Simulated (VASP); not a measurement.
# CaHCl (P4/nmm) in VASP: a series of runs

CaHCl is run at these levels: r2SCAN+D3(BJ), r2SCAN; tasks: single point.

All numbers are computed with VASP 6.6.1; they aren't measurements. Logs are shortened: lines on timing, memory, paths and dates and some standing lists are left out, and cuts for length are marked.

## 1. The cell of the first run

Symmetry: P4/nmm, No. 129, tetragonal system. The conventional cell has a = 3.858 Å, b = 3.858 Å, c = 6.862 Å, α = 90.00°, β = 90.00°, γ = 90.00°. Cl (site symmetry 4mm) has 6 Ca at 2.93 to 3.74 Å and 4 H at 3.08 Å and 8 Cl at 3.41 to 3.86 Å within 3.9 Å. Within 3.1 Å of H (site symmetry -4m2) lie 4 Ca at 2.35 Å and 4 H at 2.73 Å and 4 Cl at 3.08 Å. Ca (site symmetry 4mm) has 4 H at 2.35 Å and 5 Cl at 2.93 to 3.12 Å within 3.2 Å.

## 2. Single point, r2SCAN+D3(BJ)

Input file POSCAR:

```
CaHCl
1.0
    3.8580030000      0.0000000000      0.0000000000
    0.0000000000      3.8580030000      0.0000000000
    0.0000000000      0.0000000000      6.8619050000
Cl H Ca
2 2 2
Direct
    0.2500000000      0.2500000000      0.6495000000
    0.7500000000      0.7500000000      0.3505000000
    0.7500000000      0.2500000000      0.0000000000
    0.2500000000      0.7500000000      0.0000000000
    0.2500000000      0.2500000000      0.1949000000
    0.7500000000      0.7500000000      0.8051000000
```

Input file INCAR.step1:

```
SYSTEM = CaHCl
PREC = Accurate
ENCUT = 520
ISMEAR = -1
SIGMA = 0.1
LREAL = .FALSE.
LASPH = .TRUE.
NELM = 80
NBANDS = 27
GGA = PE
ALGO = Normal
EDIFF = 1E-4
LWAVE = .TRUE.
LCHARG = .FALSE.
```

Input file INCAR.step2:

```
SYSTEM = CaHCl
PREC = Accurate
ENCUT = 520
EDIFF = 1E-6
ISMEAR = -1
SIGMA = 0.1
LREAL = .FALSE.
LASPH = .TRUE.
NELM = 80
ALGO = Normal
ISIF = 2
LWAVE = .FALSE.
LCHARG = .TRUE.
METAGGA = R2SCAN
LMIXTAU = .TRUE.
IVDW = 12
VDW_S6 = 1.0
VDW_S8 = 0.78981345
VDW_A1 = 0.49484001
VDW_A2 = 5.73083694
LELF = .TRUE.
LVHAR = .TRUE.
NBANDS = 27
ISTART = 1
```

Input file KPOINTS:

```
Automatic mesh
0
G
  5 5 3
  0 0 0
```

Potentials or basis: VASP PAW PBE potentials, release 64 (Cl, H, Ca_sv).

Started as:

```console
cat potpaw_PBE.64/Cl/POTCAR potpaw_PBE.64/H/POTCAR potpaw_PBE.64/Ca_sv/POTCAR > POTCAR
cp INCAR.step1 INCAR
mpirun -np 1 vasp_std > vasp.out
cp INCAR.step2 INCAR
mpirun -np 1 vasp_std > vasp.out
```

OUTCAR:

```text
SYSTEM = CaHCl
   PREC = Accurate
   ENCUT = 520
   EDIFF = 1E-6
   ISMEAR = -1
   LREAL = .FALSE.
   LASPH = .TRUE.
   NELM = 80
   ISIF = 2
   METAGGA = R2SCAN
   IVDW = 12
   ISTART = 1
 IVDW          = 12

 ion  position               nearest neighbor table
   1  0.250  0.250  0.650-
   2  0.750  0.750  0.350-
   3  0.750  0.250  0.000-
   4  0.250  0.750  0.000-
   5  0.250  0.250  0.195-
   6  0.750  0.750  0.805-

  LATTYP: Found a simple tetragonal cell.
 ALAT       =     3.8580030000
 C/A-ratio  =     1.7786157761

  Lattice vectors:

 A1 = (   3.8580030000,   0.0000000000,   0.0000000000)
 A2 = (   0.0000000000,   3.8580030000,   0.0000000000)
 A3 = (   0.0000000000,   0.0000000000,   6.8619050000)

Analysis of symmetry for initial positions (statically):
=====================================================================
 Subroutine PRICEL returns:
 Original cell was already a primitive cell.

 Routine SETGRP: Setting up the symmetry group for a
 simple tetragonal supercell.

 Subroutine GETGRP returns: Found 16 space group operations
 (whereof  4 operations were pure point group operations)
 out of a pool of 16 trial point group operations.

The static configuration has the point symmetry C_2h.
 The point group associated with its full space group is D_4h.

Analysis of symmetry for dynamics (positions and initial velocities):
=====================================================================
 Subroutine PRICEL returns:
 Original cell was already a primitive cell.

 Routine SETGRP: Setting up the symmetry group for a
 simple tetragonal supercell.

 Subroutine GETGRP returns: Found 16 space group operations
 (whereof  4 operations were pure point group operations)
 out of a pool of 16 trial point group operations.

The dynamic configuration has the point symmetry C_2h.
 The point group associated with its full space group is D_4h.

 Subroutine INISYM returns: Found 16 space group operations
 (whereof  4 operations are pure point group operations),
 and found     1 'primitive' translations

[... 84 lines left out ...]
   LNONCOLLINEAR =      F non collinear calculations
   LSORBIT =      F    spin-orbit coupling
   LASPH  =      T    aspherical Exc in radial PAW
   ENCUT  =  520.0 eV  38.22 Ry    6.18 a.u.   7.17  7.17 12.76*2*pi/ulx,y,z
   NELM   =     80;   NELMIN=  2; NELMDL=  0     # of ELM steps
   EDIFF  = 0.1E-05   stopping-criterion for ELM
   LREAL  =      F    real-space projection
   EDIFFG = 0.1E-04   stopping-criterion for IOM
   NSW    =      0    number of steps for IOM
   IBRION =     -1    ionic relax: 0-MD 1-quasi-New 2-CG
   NFREE  =      0    steps in history (QN), initial steepest desc. (CG)
   ISIF   =      2    stress and relaxation
   ISYM   =      2    0-nonsym 1-usesym 2-fastsym
   POTIM  = 0.5000    time-step for ionic-motion
   TEBEG  =    0.0;   TEEND  =   0.0 temperature during run
   PSTRESS=    0.0 pullay stress
   NELECT =      36.0000    total number of electrons
   NUPDOWN=      -1.0000    fix difference up-down
   EMIN   =  10.00;   EMAX   =-10.00  energy-range for DOS
   EFERMI =   0.00;   METHOD = LEGACY
   ISMEAR =    -1;   SIGMA  =   0.10  broadening in eV -4-tet -1-fermi 0-gaus
   EFERMI_NEDOS =   21; number of points for ismear=-14 and -15
   IALGO  =     38    algorithm
   IMIX   =      4    mixing-type and parameters
     AMIX     =   0.40;   BMIX     =  1.00
     AMIX_MAG =   1.60;   BMIX_MAG =  1.00
  volume/ion in A,a.u.               =      17.02       114.87
  Fermi-wavevector in a.u.,A,eV,Ry     =   1.156429  2.185334 18.195459  1.337329
  Thomas-Fermi vector in A             =   2.293049
   LORBIT       =      0    0 simple, 1 ext, 2 COOP (PROOUT), +10 PAW based schemes
   METAGGA = R2SCAN    functional components
   LHFCALC =     F    Hartree Fock is set to
   AEXX    =    0.0000 exact exchange contribution
   IVDW    =    12    specifies the selected vdW correction
   LEPSILON=     F    determine dielectric tensor
   LRPA    =     F    only Hartree local field effects (RPA)
 non-spin polarized calculation
  energy-cutoff  :      520.00
  volume of cell :      102.13
 maximum number of plane-waves:      2767
 NGX is ok and might be reduce to    30
   NGX = 15   NGY = 15   NGZ = 25

 number of electron      36.0000012 magnetization

 Free energy of the ion-electron system (eV)
  ---------------------------------------------------
  ext. energy  EPLUGINS =         0.00000000
  ---------------------------------------------------
  free energy    TOTEN  =       -43.47285706 eV

  energy without entropy =      -43.47285706  energy(sigma->0) =      -43.47285706

 E-fermi :   3.8294     XC(G=0):  -9.7026

 val. band max:        1.5969061013   @ k =   0.0000   0.0000   0.3333
 cond. band min:       5.8891057657   @ k =   0.0000   0.0000   0.3333
 fundamental gap:      4.2921996643
 Fermi energy:         3.8294151029

 k-point     1 :       0.0000    0.0000    0.0000
  band No.  band energies     occupation
      1     -39.0317      2.00000
      2     -39.0178      2.00000
      3     -19.2428      2.00000
      4     -19.1284      2.00000
      5     -19.1284      2.00000
      6     -19.1232      2.00000
[... 349 lines left out ...]
     26       9.2266      0.00000
     27       9.4843      0.00000

------------------------ aborting loop because EDIFF is reached ----------------------------------------

 Edisp (eV)   -0.60659

 E8    (eV) :    -0.1952

  FORCE on cell =-STRESS in cart. coord.  units (eV):
  Direction    XX          YY          ZZ          XY          YZ          ZX
  --------------------------------------------------------------------------------------
  -------------------------------------------------------------------------------------
  Total      -1.37414    -1.37414    -1.13443     0.00000    -0.00000     0.00000
  in kB     -21.55613   -21.55613   -17.79587     0.00000    -0.00000     0.00000
  external pressure =      -20.30 kB  Pullay stress =        0.00 kB

 VOLUME and BASIS-vectors are now :
 -----------------------------------------------------------------------------
  energy-cutoff  :      520.00
  volume of cell :      102.13
      direct lattice vectors                 reciprocal lattice vectors
     3.858003000  0.000000000  0.000000000     0.259201457  0.000000000  0.000000000
     0.000000000  3.858003000  0.000000000     0.000000000  0.259201457  0.000000000
     0.000000000  0.000000000  6.861905000     0.000000000  0.000000000  0.145732125

 POSITION                                       TOTAL-FORCE (eV/Angst)
 -----------------------------------------------------------------------------------
      0.96450      0.96450      4.45681         0.000000     -0.000000      0.049853
      2.89350      2.89350      2.40510         0.000000      0.000000     -0.049853
      2.89350      0.96450      0.00000        -0.000000      0.000000      0.000000
      0.96450      2.89350      0.00000        -0.000000      0.000000      0.000000
      0.96450      0.96450      1.33739         0.000000     -0.000000     -0.062519
      2.89350      2.89350      5.52452        -0.000000      0.000000      0.062519
 -----------------------------------------------------------------------------------
    total drift:                                0.000000      0.000000     -0.000000

  FREE ENERGIE OF THE ION-ELECTRON SYSTEM (eV)
  ---------------------------------------------------
  free  energy   TOTEN  =       -44.0794430091 eV

  energy  without entropy=      -44.0794430089  energy(sigma->0) =      -44.07944301
```

OSZICAR.step1:

```text
N       E                     dE             d eps       ncg     rms          rms(c)
DAV:   1     0.318575118960E+03    0.31858E+03   -0.17623E+04   648   0.126E+03
DAV:   2     0.128862552639E+01   -0.31729E+03   -0.30869E+03   777   0.347E+02
DAV:   3    -0.231752285086E+02   -0.24464E+02   -0.24335E+02   938   0.854E+01
DAV:   4    -0.243009689853E+02   -0.11257E+01   -0.11232E+01  1096   0.162E+01
DAV:   5    -0.243394538479E+02   -0.38485E-01   -0.38483E-01   938   0.183E+00    0.775E+00
DAV:   6    -0.235208693370E+02    0.81858E+00   -0.91087E-01   741   0.504E+00    0.454E+00
DAV:   7    -0.232786474557E+02    0.24222E+00   -0.14941E+00   777   0.570E+00    0.120E+00
DAV:   8    -0.232952856617E+02   -0.16638E-01   -0.17913E-01   829   0.223E+00    0.485E-01
DAV:   9    -0.232959742837E+02   -0.68862E-03   -0.22998E-02   895   0.785E-01    0.307E-01
DAV:  10    -0.232962856640E+02   -0.31138E-03   -0.64620E-03   805   0.435E-01    0.844E-02
DAV:  11    -0.232962642903E+02    0.21374E-04   -0.70847E-04   767   0.150E-01
   1 F= -.23296264E+02 E0= -.23296264E+02  d E =-.230897E-08
```

Run time: 3.6 min. Hardware: 1 thread of Oxide Virtual Turin-like, shared host; peak memory 0.2 GiB.

What came out:

- Free energy: -44.0794 eV
- Pressure: -2.0 GPa
- Largest force: 0.063 eV/Å
- Band gap on the k mesh: 4.29 eV
- Dispersion energy per atom: -0.101 eV

Forces in eV/Å, atoms in the order of the input:
```
Cl   0.000  0.000  0.050
Cl   0.000  0.000 -0.050
H    0.000  0.000  0.000
H    0.000  0.000  0.000
Ca   0.000  0.000 -0.063
Ca   0.000  0.000  0.063
```

Stress tensor (GPa, compression positive):
```
-2.16  0.00  0.00
 0.00 -2.16  0.00
 0.00  0.00 -1.78
```

Caveat: three body term missing; the PAW data sets were made with another functional, which shifts forces and pressure a little.

## 3. Single point, r2SCAN

POSCAR is that of step 2.

Input file INCAR.step1:

```
SYSTEM = CaHCl
  ALGO = Normal
  EDIFF = 1E-4
  ENCUT = 520
  GGA = PE
  ISMEAR = -1
  ISYM = 0
  LASPH = .True.
  LCHARG = .False.
  LREAL = .False.
  LWAVE = .True.
  NBANDS = 27
  NELM = 60
  PREC = Accurate
  SIGMA = 0.1
```

Input file INCAR.step2:

```
SYSTEM = CaHCl
  ALGO = Normal
  EDIFF = 1E-6
  ENCUT = 520
  ISIF = 2
  ISMEAR = -1
  ISTART = 1
  ISYM = 0
  LASPH = .True.
  LCHARG = .False.
  LMIXTAU = .True.
  LREAL = .False.
  LWAVE = .False.
  METAGGA = R2SCAN
  NBANDS = 27
  NELM = 60
  PREC = Accurate
  SIGMA = 0.1
```

Input file KPOINTS:

```
k-points
0
Gamma
  5 5 3
  0 0 0
```

Potentials or basis: VASP PAW PBE potentials, release 64 (Cl, H, Ca_sv).

Started as:

```console
cat potpaw_PBE.64/Cl/POTCAR potpaw_PBE.64/H/POTCAR potpaw_PBE.64/Ca_sv/POTCAR > POTCAR
cp INCAR.step1 INCAR
mpirun -np 1 vasp_std > vasp.out
cp INCAR.step2 INCAR
mpirun -np 1 vasp_std > vasp.out
```

Wall time 8.6 min (1 thread of Oxide Virtual Turin-like, shared host); peak memory 0.24 GiB.

Results (log left out):

```
Free energy            : -43.4729 eV
Pressure               : -1.1 GPa
Largest force          : 0.062 eV/Å
Band gap on the k mesh : 4.29 eV
```

Forces on the atoms (eV/Å):
```
Cl   0.000  0.000  0.049
Cl   0.000  0.000 -0.049
H    0.000  0.000  0.000
H    0.000  0.000  0.000
Ca   0.000  0.000 -0.062
Ca   0.000  0.000  0.062
```

Stress tensor (GPa, compression positive):
```
-1.17  0.00  0.00
 0.00 -1.17  0.00
 0.00  0.00 -0.81
```

Levels at points of the mesh, in eV from the valence-band top:
```csv
k point,band 16,band 17,band 18,band 19,band 20,band 21
"(0.00, 0.00, 0.00)",-1.68,-1.60,-0.02,4.61,5.28,5.80
```

Caveat: the PAW data sets were made with another functional, which shifts forces and pressure a little. r2SCAN opens gaps a little over a GGA but as a rule still falls short of measured ones.
